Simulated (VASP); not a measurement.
# BaPb3 (Pm-3m) in VASP: notebook

Runs on BaPb3. Level: PBEsol. Tasks: single point, relaxation of cell and atoms.

Everything below comes from runs of VASP 6.6.1. Logs are shortened: lines on timing, memory, paths and dates and some standing lists are left out, and cuts for length are marked.

### Step 1. The cell of the first run

Symmetry: Pm-3m, No. 221, cubic system. The conventional cell has a = 5.053 Å, b = 5.053 Å, c = 5.053 Å, α = 90.00°, β = 90.00°, γ = 90.00°. Ba (site symmetry m-3m) has 12 Pb at 3.57 Å within 4.7 Å. Pb (site symmetry 4/mmm) has 4 Ba at 3.57 Å and 8 Pb at 3.57 Å within 4.7 Å.

### Step 2. Single point, PBEsol

INCAR reads:

```
SYSTEM = BaPb3
PREC = Accurate
ENCUT = 520
EDIFF = 1E-6
ISMEAR = 1
SIGMA = 0.05
LREAL = .FALSE.
LASPH = .TRUE.
NELM = 80
ALGO = Normal
ISIF = 2
LWAVE = .FALSE.
LCHARG = .TRUE.
GGA = PS
LELF = .TRUE.
LVHAR = .TRUE.
NBANDS = 34
```

KPOINTS reads:

```
regular mesh
0
G
  5 5 5
  0 0 0
```

POSCAR reads:

```
BaPb3
1.0
    5.0526961284      0.0000000000      0.0000000000
    0.0000000000      5.0526961284      0.0000000000
    0.0000000000      0.0000000000      5.0526961284
Ba Pb
1 3
Direct
    0.0000000000      0.0000000000      0.0000000000
    0.0000000000      0.5000000000      0.5000000000
    0.5000000000      0.0000000000      0.5000000000
    0.5000000000      0.5000000000      0.0000000000
```

Potentials or basis: VASP PAW PBE potentials, release 64 (Ba_sv, Pb_d).

Command:

```bash
> cat potpaw_PBE.64/Ba_sv/POTCAR potpaw_PBE.64/Pb_d/POTCAR > POTCAR
> mpirun -np 1 vasp_std > vasp.out
```

OUTCAR:

```text
SYSTEM = BaPb3
   PREC = Accurate
   ENCUT = 520
   EDIFF = 1E-6
   ISMEAR = 1
   LREAL = .FALSE.
   LASPH = .TRUE.
   NELM = 80
   ISIF = 2
   GGA = PS

 ion  position               nearest neighbor table
   1  0.000  0.000  0.000-   2 3.57   3 3.57   4 3.57   2 3.57   3 3.57   2 3.57   4 3.57   2 3.57
                             3 3.57   4 3.57   3 3.57   4 3.57
   2  0.000  0.500  0.500-   1 3.57   3 3.57   4 3.57   1 3.57   4 3.57   1 3.57   3 3.57   1 3.57
                             3 3.57   4 3.57   4 3.57   3 3.57
   3  0.500  0.000  0.500-   1 3.57   2 3.57   4 3.57   1 3.57   4 3.57   2 3.57   4 3.57   4 3.57
                             1 3.57   2 3.57   1 3.57   2 3.57
   4  0.500  0.500  0.000-   1 3.57   2 3.57   3 3.57   2 3.57   3 3.57   1 3.57   3 3.57   3 3.57
                             1 3.57   2 3.57   2 3.57   1 3.57

  LATTYP: Found a simple cubic cell.
 ALAT       =     5.0526961284

  Lattice vectors:

 A1 = (   5.0526961284,   0.0000000000,   0.0000000000)
 A2 = (   0.0000000000,   5.0526961284,   0.0000000000)
 A3 = (   0.0000000000,   0.0000000000,   5.0526961284)

Analysis of symmetry for initial positions (statically):
=====================================================================
 Subroutine PRICEL returns:
 Original cell was already a primitive cell.

 Routine SETGRP: Setting up the symmetry group for a
 simple cubic supercell.

 Subroutine GETGRP returns: Found 48 space group operations
 (whereof 48 operations were pure point group operations)
 out of a pool of 48 trial point group operations.

The static configuration has the point symmetry O_h .

Analysis of symmetry for dynamics (positions and initial velocities):
=====================================================================
 Subroutine PRICEL returns:
 Original cell was already a primitive cell.

 Routine SETGRP: Setting up the symmetry group for a
 simple cubic supercell.

 Subroutine GETGRP returns: Found 48 space group operations
 (whereof 48 operations were pure point group operations)
 out of a pool of 48 trial point group operations.

The dynamic configuration has the point symmetry O_h .

 Subroutine INISYM returns: Found 48 space group operations
 (whereof 48 operations are pure point group operations),
 and found     1 'primitive' translations

----------------------------------------------------------------------------------------

                                     Primitive cell

  volume of cell :     128.9940

  direct lattice vectors                    reciprocal lattice vectors
     5.052696128  0.000000000  0.000000000     0.197914138  0.000000000  0.000000000
     0.000000000  5.052696128  0.000000000     0.000000000  0.197914138  0.000000000
     0.000000000  0.000000000  5.052696128     0.000000000  0.000000000  0.197914138

  length of vectors
     5.052696128  5.052696128  5.052696128     0.197914138  0.197914138  0.197914138

  position of ions in fractional coordinates (direct lattice)
     0.000000000  0.000000000  0.000000000
     0.000000000  0.500000000  0.500000000
     0.500000000  0.000000000  0.500000000
     0.500000000  0.500000000  0.000000000

  ion indices of the primitive-cell ions
   primitive index   ion index
                 1           1
                 2           2
                 3           3
                 4           4

----------------------------------------------------------------------------------------

 KPOINTS: regular mesh

Automatic generation of k-mesh.
 Grid dimensions read from file:
 generate k-points for:    5    5    5

 Generating k-lattice:

  Cartesian coordinates                     Fractional coordinates (reciprocal lattice)
     0.039582828  0.000000000  0.000000000     0.200000000  0.000000000  0.000000000
     0.000000000  0.039582828  0.000000000     0.000000000  0.200000000  0.000000000
     0.000000000  0.000000000  0.039582828     0.000000000  0.000000000  0.200000000

  Length of vectors
     0.039582828  0.039582828  0.039582828

  Shift w.r.t. Gamma in fractional coordinates (k-lattice)
     0.000000000  0.000000000  0.000000000

 Subroutine IBZKPT returns following result:
 ===========================================

 Found     10 irreducible k-points:

 Following reciprocal coordinates:
            Coordinates               Weight
  0.000000  0.000000  0.000000      1.000000
  0.200000  0.000000  0.000000      6.000000
  0.400000  0.000000  0.000000      6.000000
  0.200000  0.200000  0.000000     12.000000
  0.400000  0.200000  0.000000     24.000000
  0.400000  0.400000  0.000000     12.000000
  0.200000  0.200000  0.200000      8.000000
  0.400000  0.200000  0.200000     24.000000
  0.400000  0.400000  0.200000     24.000000
  0.400000  0.400000  0.400000      8.000000
   k-points           NKPTS =     10   k-points in BZ     NKDIM =     10   number of bands    NBANDS=     34
   number of dos      NEDOS =    301   number of ions     NIONS =      4
   total plane-waves  NPLWV =  64000
   dimension x,y,z NGX =    40 NGY =   40 NGZ =   40
   dimension x,y,z NGXF=    80 NGYF=   80 NGZF=   80
   ions per type =               1   3
   NGX,Y,Z   is equivalent  to a cutoff of  13.16, 13.16, 13.16 a.u.
   NGXF,Y,Z  is equivalent  to a cutoff of  26.32, 26.32, 26.32 a.u.
 SYSTEM =  BaPb3
   PREC   = accura    normal or accurate (medium, high low for compatibility)
   ISTART =      0    job   : 0-new  1-cont  2-samecut
   ICHARG =      2    charge: 1-file 2-atom 10-const
   ISPIN  =      1    spin polarized calculation?
   LNONCOLLINEAR =      F non collinear calculations
   LSORBIT =      F    spin-orbit coupling
   LASPH  =      T    aspherical Exc in radial PAW
   ENCUT  =  520.0 eV  38.22 Ry    6.18 a.u.   9.39  9.39  9.39*2*pi/ulx,y,z
   NELM   =     80;   NELMIN=  2; NELMDL= -5     # of ELM steps
   EDIFF  = 0.1E-05   stopping-criterion for ELM
   LREAL  =      F    real-space projection
   EDIFFG = 0.1E-04   stopping-criterion for IOM
   NSW    =      0    number of steps for IOM
   IBRION =     -1    ionic relax: 0-MD 1-quasi-New 2-CG
   NFREE  =      0    steps in history (QN), initial steepest desc. (CG)
   ISIF   =      2    stress and relaxation
   ISYM   =      2    0-nonsym 1-usesym 2-fastsym
   POTIM  = 0.5000    time-step for ionic-motion
   TEBEG  =    0.0;   TEEND  =   0.0 temperature during run
   PSTRESS=    0.0 pullay stress
   NELECT =      52.0000    total number of electrons
   NUPDOWN=      -1.0000    fix difference up-down
   EMIN   =  10.00;   EMAX   =-10.00  energy-range for DOS
   EFERMI =   0.00;   METHOD = LEGACY
   ISMEAR =     1;   SIGMA  =   0.05  broadening in eV -4-tet -1-fermi 0-gaus
   EFERMI_NEDOS =   21; number of points for ismear=-14 and -15
   IALGO  =     38    algorithm
   IMIX   =      4    mixing-type and parameters
     AMIX     =   0.40;   BMIX     =  1.00
     AMIX_MAG =   1.60;   BMIX_MAG =  1.00
  volume/ion in A,a.u.               =      32.25       217.62
  Fermi-wavevector in a.u.,A,eV,Ry     =   1.209352  2.285344 19.898963  1.462533
  Thomas-Fermi vector in A             =   2.344932
   LORBIT       =      0    0 simple, 1 ext, 2 COOP (PROOUT), +10 PAW based schemes
   GGA     = PS    functional components
   LHFCALC =     F    Hartree Fock is set to
   AEXX    =    0.0000 exact exchange contribution
   IVDW    =     0    specifies the selected vdW correction
   LEPSILON=     F    determine dielectric tensor
   LRPA    =     F    only Hartree local field effects (RPA)
 non-spin polarized calculation
 Methfessel and Paxton  Order N= 1 SIGMA  =   0.05
  energy-cutoff  :      520.00
  volume of cell :      128.99
 maximum number of plane-waves:      3499
 NGX is ok and might be reduce to    40
   NGX = 19   NGY = 19   NGZ = 19

 number of electron      52.0000008 magnetization

 Free energy of the ion-electron system (eV)
  ---------------------------------------------------
  ext. energy  EPLUGINS =         0.00000000
  ---------------------------------------------------
  free energy    TOTEN  =       -15.53794377 eV

  energy without entropy =      -15.53616067  energy(sigma->0) =      -15.53734940

 E-fermi :   5.7237     XC(G=0): -10.0344

 val. band max:        5.7084797105   @ k =   0.4000   0.2000   0.0000
 cond. band min:       5.7431934058   @ k =   0.4000   0.2000   0.2000
 fundamental gap:      0.0347136953
 Fermi energy:         5.7236957699

 k-point     1 :       0.0000    0.0000    0.0000
  band No.  band energies     occupation
      1     -21.8551      2.00000
      2     -11.0519      2.00000
      3     -11.0519      2.00000
      4     -11.0519      2.00000
      5     -11.0270      2.00000
      6     -10.9418      2.00000
[... 26 lines left out ...]
     33       8.6908      0.00000
     34       8.8602      0.00000

 k-point     2 :       0.2000    0.0000    0.0000
  band No.  band energies     occupation
      1     -21.8532      2.00000
      2     -11.0464      2.00000
      3     -11.0248      2.00000
      4     -11.0248      2.00000
      5     -11.0125      2.00000
      6     -10.9396      2.00000
[... 26 lines left out ...]
     33       9.8497      0.00000
     34       9.8772      0.00000

 k-point     3 :       0.4000    0.0000    0.0000
  band No.  band energies     occupation
      1     -21.8501      2.00000
      2     -11.0365      2.00000
      3     -10.9852      2.00000
      4     -10.9618      2.00000
      5     -10.9618      2.00000
      6     -10.9302      2.00000
[... 26 lines left out ...]
     33       9.2670      0.00000
     34      11.6278      0.00000
[... 186 lines left out ...]
 k-point     9 :       0.4000    0.4000    0.2000
  band No.  band energies     occupation
      1     -21.8455      2.00000
      2     -10.9824      2.00000
      3     -10.9706      2.00000
      4     -10.9597      2.00000
      5     -10.9477      2.00000
      6     -10.9427      2.00000
[... 26 lines left out ...]
     33      10.4827      0.00000
     34      11.0376      0.00000

 k-point    10 :       0.4000    0.4000    0.4000
  band No.  band energies     occupation
      1     -21.8441      2.00000
      2     -10.9795      2.00000
      3     -10.9732      2.00000
      4     -10.9614      2.00000
      5     -10.9614      2.00000
      6     -10.9464      2.00000
[... 26 lines left out ...]
     33      10.4900      0.00000
     34      10.6258      0.00000

------------------------ aborting loop because EDIFF is reached ----------------------------------------

  FORCE on cell =-STRESS in cart. coord.  units (eV):
  Direction    XX          YY          ZZ          XY          YZ          ZX
  --------------------------------------------------------------------------------------
  -------------------------------------------------------------------------------------
  Total        0.1805017      0.1805017      0.1805017      0.0000000      0.0000000      0.0000000
  in kB        2.2419310      2.2419310      2.2419310      0.0000000      0.0000000      0.0000000
  external PRESSURE =       2.2419310 kB  Pullay stress =       0.0000000 kB

 VOLUME and BASIS-vectors are now :
 -----------------------------------------------------------------------------
  energy-cutoff  :      520.00
  volume of cell :      128.99
      direct lattice vectors                 reciprocal lattice vectors
     5.052696128  0.000000000  0.000000000     0.197914138  0.000000000  0.000000000
     0.000000000  5.052696128  0.000000000     0.000000000  0.197914138  0.000000000
     0.000000000  0.000000000  5.052696128     0.000000000  0.000000000  0.197914138

 POSITION                                       TOTAL-FORCE (eV/Angst)
 -----------------------------------------------------------------------------------
      0.00000      0.00000      0.00000         0.000000      0.000000      0.000000
      0.00000      2.52635      2.52635         0.000000      0.000000      0.000000
      2.52635      0.00000      2.52635         0.000000      0.000000      0.000000
      2.52635      2.52635      0.00000         0.000000      0.000000      0.000000
 -----------------------------------------------------------------------------------
    total drift:                               -0.000000     -0.000000     -0.000000

  FREE ENERGIE OF THE ION-ELECTRON SYSTEM (eV)
  ---------------------------------------------------
  free  energy   TOTEN  =       -15.5379437726 eV

  energy  without entropy=      -15.5361606690  energy(sigma->0) =      -15.53734940
```

It took 49 s on 1 thread of Intel Xeon Platinum 8488C (Sapphire Rapids), shared host; peak memory 0.25 GiB.

What came out:

- Free energy: -15.5379 eV
- Pressure: 0.2 GPa
- Band gap on the k mesh: zero (bands 26 and 27 overlap by 2.06 eV)

Levels at points of the mesh, in eV from the Fermi level:
```csv
k point,band 23,band 24,band 25,band 26,band 27,band 28,band 29,band 30
"(0.00, 0.00, 0.00)",-1.82,-1.82,-1.82,1.85,1.85,1.85,2.43,2.43
```

Caveat: the PAW data sets were made with another functional, which shifts forces and pressure a little; spin-orbit coupling is left out, which moves the levels of the heavy elements.

### Step 3. Relaxation of cell and atoms, PBEsol

This run uses another cell than the first one, of 33.63 Å³/atom.

INCAR reads:

```
SYSTEM = BaPb3
PREC = Accurate
ENCUT = 600
EDIFF = 1E-6
ISMEAR = 1
SIGMA = 0.05
LREAL = .False.
LASPH = .True.
NELM = 80
ALGO = Normal
ISIF = 3
LWAVE = .False.
LCHARG = .False.
GGA = PS
IBRION = 2
NSW = 80
EDIFFG = -0.03
```

KPOINTS reads:

```
Automatic mesh
0
Gamma
  5 5 5
  0 0 0
```

POSCAR reads:

```
BaPb3
1.0
    5.1237790000      0.0000000000      0.0000000000
    0.0000000000      5.1237790000      0.0000000000
    0.0000000000      0.0000000000      5.1237790000
Ba Pb
1 3
Direct
    0.0000000000      0.0000000000      0.0000000000
    0.0000000000      0.5000000000      0.5000000000
    0.5000000000      0.0000000000      0.5000000000
    0.5000000000      0.5000000000      0.0000000000
```

Potentials or basis: VASP PAW PBE potentials, release 64 (Ba_sv, Pb_d).

Command:

```bash
> cat potpaw_PBE.64/Ba_sv/POTCAR potpaw_PBE.64/Pb_d/POTCAR > POTCAR
> mpirun -np 1 vasp_std > vasp.out
```

Run time: 1.7 min. Hardware: 1 thread of Intel Xeon Platinum 8488C (Sapphire Rapids), shared host; peak memory 0.29 GiB.

It converged, with:

```yaml
Free_energy: -15.5392 eV
Relaxed_volume: 32.36 Å³/atom
Relaxed_cell: a = 5.059 Å, b = 5.059 Å, c = 5.059 Å, α = 90.00°, β = 90.00°, γ = 90.00°
Space_group_after_relaxing_to_0.1_Å: Pm-3m (No. 221)
Energy_gained_by_relaxing: 4.7 meV/atom
Ionic_steps: 2
Pressure_after_relaxing: 0.1 GPa
Band_gap_on_the_k_mesh: zero (bands 26 and 27 overlap by 2.06 eV)
```

The path:
| step | energy change (eV) | largest force (eV/Å) | pressure (GPa) | volume (Å³) |
| --- | --- | --- | --- | --- |
| 1 | 0.0000 | 0.0000 | -1.26 | 134.52 |
| 2 | -0.0186 | 0.0000 | 0.14 | 129.44 |

Final structure:
```xyz
4
Lattice="5.0586 0.0000 0.0000 0.0000 5.0586 0.0000 0.0000 0.0000 5.0586" Properties=species:S:1:pos:R:3 pbc="T T T"
Ba    0.0000    0.0000    0.0000
Pb    0.0000    2.5293    2.5293
Pb    2.5293    0.0000    2.5293
Pb    2.5293    2.5293    0.0000
```

Levels at points of the mesh, in eV from the Fermi level:
| k point | band 22 | band 23 | band 24 | band 25 | band 26 | band 27 | band 28 | band 29 | band 30 | band 31 |
| --- | --- | --- | --- | --- | --- | --- | --- | --- | --- | --- |
| (0.00, 0.00, 0.00) | -6.80 | -1.81 | -1.81 | -1.81 | 1.85 | 1.85 | 1.85 | 2.42 | 2.42 | 2.97 |

Caveat: the PAW data sets were made with another functional, which shifts forces and pressure a little; spin-orbit coupling is left out, which moves the levels of the heavy elements.

The gap in the log of VASP goes by the Fermi energy; the results here count the filled bands.